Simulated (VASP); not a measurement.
# GaGe: convergence, self-consistent run

GaGe, F-43m (no. 216), 2 atoms in the cell. HSE06; PAW potentials Ge_d, Ga_d (PBE set). VASP 6.6.1.

Wanted: energy within 2 meV/atom; gap on the mesh within 0.03 eV.

POSCAR:
```
GaGe
1.0
    0.0000000000      2.8978440000      2.8978440000
    2.8978440000      0.0000000000      2.8978440000
    2.8978440000      2.8978440000      0.0000000000
Ge Ga
1 1
Direct
    0.0000000000      0.0000000000      0.0000000000
    0.2500000000      0.2500000000      0.2500000000
```

## How exact exchange is summed

| How exact exchange is summed | Energy less reference (meV/atom) | Gap on the mesh (eV) | Time (s) |
|---|---|---|---|
| default | 0.0 | 0.000 | 196 |
| NKREDX = 2 | -9.2 | 0.000 | 122 |
| NKREDY = 2 | -90.4 | 0.000 | 151 |
| NKREDZ = 2 | 92.3 | 0.000 | 128 |
| EVENONLY = T | -7.2 | 0.000 | 114 |
| ODDONLY = T | 20.7 | 0.000 | 113 |
| LMAXFOCK = 2 | 76.9 | 0.000 | 127 |
| LMAXFOCK = 6 | 0.0 | 0.000 | 178 |

## Question

For each series: keep the first row unless others stay within half of the tolerance and take at least 30 % less time, and then take the fastest.

## Answer

- how exact exchange is summed: default

## The input

INCAR.step1:
```
SYSTEM = GaGe
PREC = Accurate ; ENCUT = 450
EDIFF = 1E-5 ; ISMEAR = 0
SIGMA = 0.02 ; LREAL = .False.
LASPH = .True. ; ALGO = Normal
NELM = 100 ; ISIF = 2
LWAVE = .True. ; LCHARG = .False.
GGA = PE
```

INCAR.step2, as INCAR.step1 but for:
```
- EDIFF = 1E-5
- LWAVE = .True.
+ EDIFF = 1E-7
+ LWAVE = .False.
+ PRECFOCK = Fast
+ ISTART = 1
+ LHFCALC = .True.
+ HFSCREEN = 0.2
```

KPOINTS:
```
k-points
0
Gamma
  4 4 4
```

Commands (each step's output is kept before the next begins):
```
cat potpaw_PBE.64/Ge_d/POTCAR potpaw_PBE.64/Ga_d/POTCAR > POTCAR
cp INCAR.step1 INCAR
mpirun -np 1 vasp_std > vasp.out
cp INCAR.step2 INCAR
mpirun -np 1 vasp_std > vasp.out
```

The chosen input took VASP 6.6.1 196 s on 1 core (Intel Xeon Platinum 8488C (Sapphire Rapids)), a shared host.

## An input that fails: NKRED = 2 on an odd mesh

VASP's message: internal error in FOCK_FCC: number of k-points incorrect 1 27 2 2 2 If you are not a developer, you should not encounter this problem. Please submit a bug report.

k mesh: 4 × 4 × 4 becomes 3 × 3 × 3.

Changes against the starting input:
```
(all steps)
+ NKRED = 2
(KPOINTS)
-k-points
+Automatic mesh
-  4 4 4
+  3 3 3
+  0 0 0
```
